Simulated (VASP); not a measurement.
# SnAs (Fm-3m) in VASP: further runs

One crystal, SnAs, is run at these levels: PBEsol; tasks: single point.

Everything below comes from runs of VASP 6.6.1. Logs are shortened: lines on timing, memory, paths and dates and some standing lists are left out, and cuts for length are marked.

### Step 1. The structure

It takes space group Fm-3m (No. 225, cubic). Conventional cell: a = 5.681 Å, b = 5.681 Å, c = 5.681 Å, α = 90.00°, β = 90.00°, γ = 90.00°. Sn (site symmetry m-3m) has 6 As at 2.84 Å as nearest neighbours. As (site symmetry m-3m) has 6 Sn at 2.84 Å as nearest neighbours.

### Step 2. Single point, PBEsol

Input file INCAR:

```
ALGO     = Normal         # electronic algorithm
EDIFF    = 1E-6           # SCF threshold, eV
ENCUT    = 520            # plane-wave cutoff, eV
GGA      = PS             # functional
ISIF     = 2              # what is computed and relaxed
ISMEAR   = -1             # smearing method
LASPH    = True           # aspherical terms in the spheres
LCHARG   = True           # write CHGCAR
LELF     = True           # ELF
LREAL    = False          # projectors in reciprocal space
LVHAR    = True         
LWAVE    = False          # write WAVECAR
NBANDS   = 16             # bands
NELM     = 80             # most SCF steps
PREC     = Accurate       # precision mode
SIGMA    = 0.1            # smearing width, eV
```

Input file KPOINTS:

```
k-points
0
Gamma
  9 9 9
```

Input file POSCAR:

```
SnAs
1.0
    0.0000000000      2.8405000000      2.8405000000
    2.8405000000      0.0000000000      2.8405000000
    2.8405000000      2.8405000000      0.0000000000
Sn As
1 1
Direct
    0.0000000000      0.0000000000      0.0000000000
    0.5000000000      0.5000000000      0.5000000000
```

Potentials or basis: VASP PAW PBE potentials, release 64 (Sn_d, As).

Launch:

```bash
cat potpaw_PBE.64/Sn_d/POTCAR potpaw_PBE.64/As/POTCAR > POTCAR
mpirun -np 1 vasp_std > vasp.out
```

OUTCAR:

```text
EDIFF = 1E-6
   ENCUT = 520
   GGA = PS
   ISIF = 2
   ISMEAR = -1
   LASPH = True
   LREAL = False
   NELM = 80
   PREC = Accurate

 ion  position               nearest neighbor table
   1  0.000  0.000  0.000-   2 2.84   2 2.84   2 2.84   2 2.84   2 2.84   2 2.84
   2  0.500  0.500  0.500-   1 2.84   1 2.84   1 2.84   1 2.84   1 2.84   1 2.84

  LATTYP: Found a face centered cubic cell.
 ALAT       =     5.6810000000

  Lattice vectors:

 A1 = (   0.0000000000,   2.8405000000,   2.8405000000)
 A2 = (   2.8405000000,   0.0000000000,   2.8405000000)
 A3 = (   2.8405000000,   2.8405000000,   0.0000000000)

Analysis of symmetry for initial positions (statically):
=====================================================================
 Subroutine PRICEL returns:
 Original cell was already a primitive cell.

 Routine SETGRP: Setting up the symmetry group for a
 face centered cubic supercell.

 Subroutine GETGRP returns: Found 48 space group operations
 (whereof 48 operations were pure point group operations)
 out of a pool of 48 trial point group operations.

The static configuration has the point symmetry O_h .

Analysis of symmetry for dynamics (positions and initial velocities):
=====================================================================
 Subroutine PRICEL returns:
 Original cell was already a primitive cell.

 Routine SETGRP: Setting up the symmetry group for a
 face centered cubic supercell.

 Subroutine GETGRP returns: Found 48 space group operations
 (whereof 48 operations were pure point group operations)
 out of a pool of 48 trial point group operations.

The dynamic configuration has the point symmetry O_h .

 Subroutine INISYM returns: Found 48 space group operations
 (whereof 48 operations are pure point group operations),
 and found     1 'primitive' translations

----------------------------------------------------------------------------------------

                                     Primitive cell

  volume of cell :      45.8368

  direct lattice vectors                    reciprocal lattice vectors
     0.000000000  2.840500000  2.840500000    -0.176025348  0.176025348  0.176025348
     2.840500000  0.000000000  2.840500000     0.176025348 -0.176025348  0.176025348
     2.840500000  2.840500000  0.000000000     0.176025348  0.176025348 -0.176025348

  length of vectors
     4.017073624  4.017073624  4.017073624     0.304884846  0.304884846  0.304884846

  position of ions in fractional coordinates (direct lattice)
     0.000000000  0.000000000  0.000000000
     0.500000000  0.500000000  0.500000000

  ion indices of the primitive-cell ions
   primitive index   ion index
                 1           1
                 2           2

----------------------------------------------------------------------------------------

 KPOINTS: k-points

Automatic generation of k-mesh.
 Grid dimensions read from file:
 generate k-points for:    9    9    9

 Generating k-lattice:

  Cartesian coordinates                     Fractional coordinates (reciprocal lattice)
    -0.019558372  0.019558372  0.019558372     0.111111111  0.000000000  0.000000000
     0.019558372 -0.019558372  0.019558372     0.000000000  0.111111111  0.000000000
     0.019558372  0.019558372 -0.019558372     0.000000000  0.000000000  0.111111111

  Length of vectors
     0.033876094  0.033876094  0.033876094

  Shift w.r.t. Gamma in fractional coordinates (k-lattice)
     0.000000000  0.000000000  0.000000000

 Subroutine IBZKPT returns following result:
 ===========================================

 Found     35 irreducible k-points:

 Following reciprocal coordinates:
            Coordinates               Weight
  0.000000  0.000000  0.000000      1.000000
  0.111111  0.000000  0.000000      8.000000
  0.222222  0.000000  0.000000      8.000000
  0.333333  0.000000  0.000000      8.000000
  0.444444  0.000000  0.000000      8.000000
  0.111111  0.111111  0.000000      6.000000
[... 16 lines left out ...]
 -0.333333  0.333333  0.000000     12.000000
  0.444444  0.444444  0.000000      6.000000
 [... further k-points ...]
   k-points           NKPTS =     35   k-points in BZ     NKDIM =     35   number of bands    NBANDS=     16
   number of dos      NEDOS =    301   number of ions     NIONS =      2
   total plane-waves  NPLWV =  27000
   dimension x,y,z NGX =    30 NGY =   30 NGZ =   30
   dimension x,y,z NGXF=    60 NGYF=   60 NGZF=   60
   ions per type =               1   1
   NGX,Y,Z   is equivalent  to a cutoff of  12.42, 12.42, 12.42 a.u.
   NGXF,Y,Z  is equivalent  to a cutoff of  24.83, 24.83, 24.83 a.u.
 SYSTEM =  unknown system
   PREC   = accura    normal or accurate (medium, high low for compatibility)
   ISTART =      0    job   : 0-new  1-cont  2-samecut
   ICHARG =      2    charge: 1-file 2-atom 10-const
   ISPIN  =      1    spin polarized calculation?
   LNONCOLLINEAR =      F non collinear calculations
   LSORBIT =      F    spin-orbit coupling
   LASPH  =      T    aspherical Exc in radial PAW
   ENCUT  =  520.0 eV  38.22 Ry    6.18 a.u.   7.47  7.47  7.47*2*pi/ulx,y,z
   NELM   =     80;   NELMIN=  2; NELMDL= -5     # of ELM steps
   EDIFF  = 0.1E-05   stopping-criterion for ELM
   LREAL  =      F    real-space projection
   EDIFFG = 0.1E-04   stopping-criterion for IOM
   NSW    =      0    number of steps for IOM
   IBRION =     -1    ionic relax: 0-MD 1-quasi-New 2-CG
   NFREE  =      0    steps in history (QN), initial steepest desc. (CG)
   ISIF   =      2    stress and relaxation
   ISYM   =      2    0-nonsym 1-usesym 2-fastsym
   POTIM  = 0.5000    time-step for ionic-motion
   TEBEG  =    0.0;   TEEND  =   0.0 temperature during run
   PSTRESS=    0.0 pullay stress
   NELECT =      19.0000    total number of electrons
   NUPDOWN=      -1.0000    fix difference up-down
   EMIN   =  10.00;   EMAX   =-10.00  energy-range for DOS
   EFERMI =   0.00;   METHOD = LEGACY
   ISMEAR =    -1;   SIGMA  =   0.10  broadening in eV -4-tet -1-fermi 0-gaus
   EFERMI_NEDOS =   21; number of points for ismear=-14 and -15
   IALGO  =     38    algorithm
   IMIX   =      4    mixing-type and parameters
     AMIX     =   0.40;   BMIX     =  1.00
     AMIX_MAG =   1.60;   BMIX_MAG =  1.00
  volume/ion in A,a.u.               =      22.92       154.66
  Fermi-wavevector in a.u.,A,eV,Ry     =   1.220641  2.306677 20.272193  1.489964
  Thomas-Fermi vector in A             =   2.355851
   LORBIT       =      0    0 simple, 1 ext, 2 COOP (PROOUT), +10 PAW based schemes
   GGA     = PS    functional components
   LHFCALC =     F    Hartree Fock is set to
   AEXX    =    0.0000 exact exchange contribution
   IVDW    =     0    specifies the selected vdW correction
   LEPSILON=     F    determine dielectric tensor
   LRPA    =     F    only Hartree local field effects (RPA)
 non-spin polarized calculation
  energy-cutoff  :      520.00
  volume of cell :       45.84
 maximum number of plane-waves:      1258
 NGX is ok and might be reduce to    30
   NGX = 15   NGY = 15   NGZ = 15

 number of electron      18.9999997 magnetization

 Free energy of the ion-electron system (eV)
  ---------------------------------------------------
  ext. energy  EPLUGINS =         0.00000000
  ---------------------------------------------------
  free energy    TOTEN  =        -9.53023151 eV

  energy without entropy =       -9.50009515  energy(sigma->0) =       -9.51516333

 E-fermi :   7.2407     XC(G=0): -10.5657

 val. band max:        7.1819449923   @ k =   0.4444   0.1111   0.0000
 cond. band min:       7.2967103672   @ k =   0.4444   0.2222   0.1111
 fundamental gap:      0.1147653750
 Fermi energy:         7.2407210504

 k-point     1 :       0.0000    0.0000    0.0000
  band No.  band energies     occupation
      1     -14.2878      2.00000
      2     -14.2878      2.00000
      3     -14.2756      2.00000
      4     -14.2756      2.00000
      5     -14.2756      2.00000
      6      -6.1816      2.00000
[... 8 lines left out ...]
     15      13.1791      0.00000
     16      13.1791      0.00000

 k-point     2 :       0.1111    0.0000    0.0000
  band No.  band energies     occupation
      1     -14.2892      2.00000
      2     -14.2892      2.00000
      3     -14.2752      2.00000
      4     -14.2732      2.00000
      5     -14.2732      2.00000
      6      -6.0298      2.00000
[... 8 lines left out ...]
     15      13.5463      0.00000
     16      13.5463      0.00000

 k-point     3 :       0.2222    0.0000    0.0000
  band No.  band energies     occupation
      1     -14.2939      2.00000
      2     -14.2939      2.00000
      3     -14.2741      2.00000
      4     -14.2660      2.00000
      5     -14.2660      2.00000
      6      -5.5842      2.00000
[... 8 lines left out ...]
     15      14.4525      0.00000
     16      14.4525      0.00000

 k-point     4 :       0.3333    0.0000    0.0000
  band No.  band energies     occupation
      1     -14.2997      2.00000
      2     -14.2997      2.00000
      3     -14.2731      2.00000
      4     -14.2573      2.00000
      5     -14.2573      2.00000
      6      -4.8916      2.00000
[... 8 lines left out ...]
     15      15.8503      0.00000
     16      15.8503      0.00000
[... 324 lines left out ...]
 k-point    22 :      -0.4444    0.3333    0.0000
  band No.  band energies     occupation
      1     -14.3304      2.00000
      2     -14.2822      2.00000
      3     -14.2792      2.00000
      4     -14.2480      2.00000
      5     -14.2436      2.00000
      6      -3.4388      2.00000
[... 8 lines left out ...]
     15      18.2041      0.00000
     16      18.3228      0.00000

 k-point    23 :      -0.3333    0.3333    0.0000
  band No.  band energies     occupation
      1     -14.3212      2.00000
      2     -14.2896      2.00000
      3     -14.2690      2.00000
      4     -14.2552      2.00000
      5     -14.2477      2.00000
      6      -3.4557      2.00000
[... 8 lines left out ...]
     15      16.6929      0.00000
     16      17.3066      0.00000

 k-point    24 :       0.4444    0.4444    0.0000
  band No.  band energies     occupation
      1     -14.3418      2.00000
      2     -14.2899      2.00000
      3     -14.2727      2.00000
      4     -14.2403      2.00000
      5     -14.2403      2.00000
      6      -3.5805      2.00000
[... 8 lines left out ...]
     15      18.7216      0.00000
     16      20.7772      0.00000

 [... further k-points ...]
[... 5 lines left out ...]
  --------------------------------------------------------------------------------------
  -------------------------------------------------------------------------------------
  Total        0.4284107      0.4284107      0.4284107      0.0000000      0.0000000     -0.0000000
  in kB       14.9746429     14.9746429     14.9746429      0.0000000      0.0000000     -0.0000000
  external PRESSURE =      14.9746429 kB  Pullay stress =       0.0000000 kB

 VOLUME and BASIS-vectors are now :
 -----------------------------------------------------------------------------
  energy-cutoff  :      520.00
  volume of cell :       45.84
      direct lattice vectors                 reciprocal lattice vectors
     0.000000000  2.840500000  2.840500000    -0.176025348  0.176025348  0.176025348
     2.840500000  0.000000000  2.840500000     0.176025348 -0.176025348  0.176025348
     2.840500000  2.840500000  0.000000000     0.176025348  0.176025348 -0.176025348

 POSITION                                       TOTAL-FORCE (eV/Angst)
 -----------------------------------------------------------------------------------
      0.00000      0.00000      0.00000         0.000000      0.000000     -0.000000
      2.84050      2.84050      2.84050        -0.000000      0.000000      0.000000
 -----------------------------------------------------------------------------------
    total drift:                               -0.000000      0.000000      0.000000

  FREE ENERGIE OF THE ION-ELECTRON SYSTEM (eV)
  ---------------------------------------------------
  free  energy   TOTEN  =        -9.5302315081 eV

  energy  without entropy=       -9.5000951492  energy(sigma->0) =       -9.51516333
```

Run time: 19 s. Hardware: 1 thread of Intel Xeon Platinum 8375C at 2.90GHz (Ice Lake), shared host; peak memory 0.18 GiB.

What came out:

```
Free energy            : -9.5302 eV
Pressure               : 1.5 GPa
Band gap on the k mesh : none (metal or under the smearing width)
```

Caveat: the PAW data sets were made with another functional, which shifts forces and pressure a little.

### Step 3. Single point, PBEsol

This run uses another cell than the first one, of 23.84 Å³/atom, 1.040 times its volume.

Input file INCAR:

```
SYSTEM = SnAs
  PREC = Accurate
  ENCUT = 520
  EDIFF = 1E-6
  ISMEAR = -1
  SIGMA = 0.1
  LREAL = .False.
  LASPH = .True.
  NELM = 100
  ALGO = Normal
  ISIF = 2
  LWAVE = .False.
  LCHARG = .False.
  GGA = PS
  NBANDS = 16
```

Input file KPOINTS:

```
Automatic mesh
0
Gamma
  9 9 9
  0 0 0
```

Input file POSCAR:

```
SnAs
1.0
    0.0000000000      2.8778792866      2.8778792866
    2.8778792866      0.0000000000      2.8778792866
    2.8778792866      2.8778792866      0.0000000000
Sn As
1 1
Direct
    0.0000000000      0.0000000000      0.0000000000
    0.5000000000      0.5000000000      0.5000000000
```

Potentials or basis: VASP PAW PBE potentials, release 64 (Sn_d, As).

Launch:

```bash
cat potpaw_PBE.64/Sn_d/POTCAR potpaw_PBE.64/As/POTCAR > POTCAR
mpirun -np 1 vasp_std > vasp.out
```

Wall time 18 s (1 thread of Intel Xeon Platinum 8375C at 2.90GHz (Ice Lake), shared host); peak memory 0.18 GiB.

It converged, with:

```yaml
Free_energy: -9.5310 eV
Pressure: -1.4 GPa
Band_gap_on_the_k_mesh: none (metal or under the smearing width)
```

Levels at points of the mesh, in eV from the Fermi level:
```tsv
k point	band 6	band 7	band 8	band 9	band 10	band 11	band 12	band 13	band 14	band 15
(0.00, 0.00, 0.00)	-13.08	-2.82	-1.09	-1.09	-1.09	5.36	5.36	5.36	5.97	5.97
```

Caveat: the PAW data sets were made with another functional, which shifts forces and pressure a little.

(Part 1 of 2 ends here.)
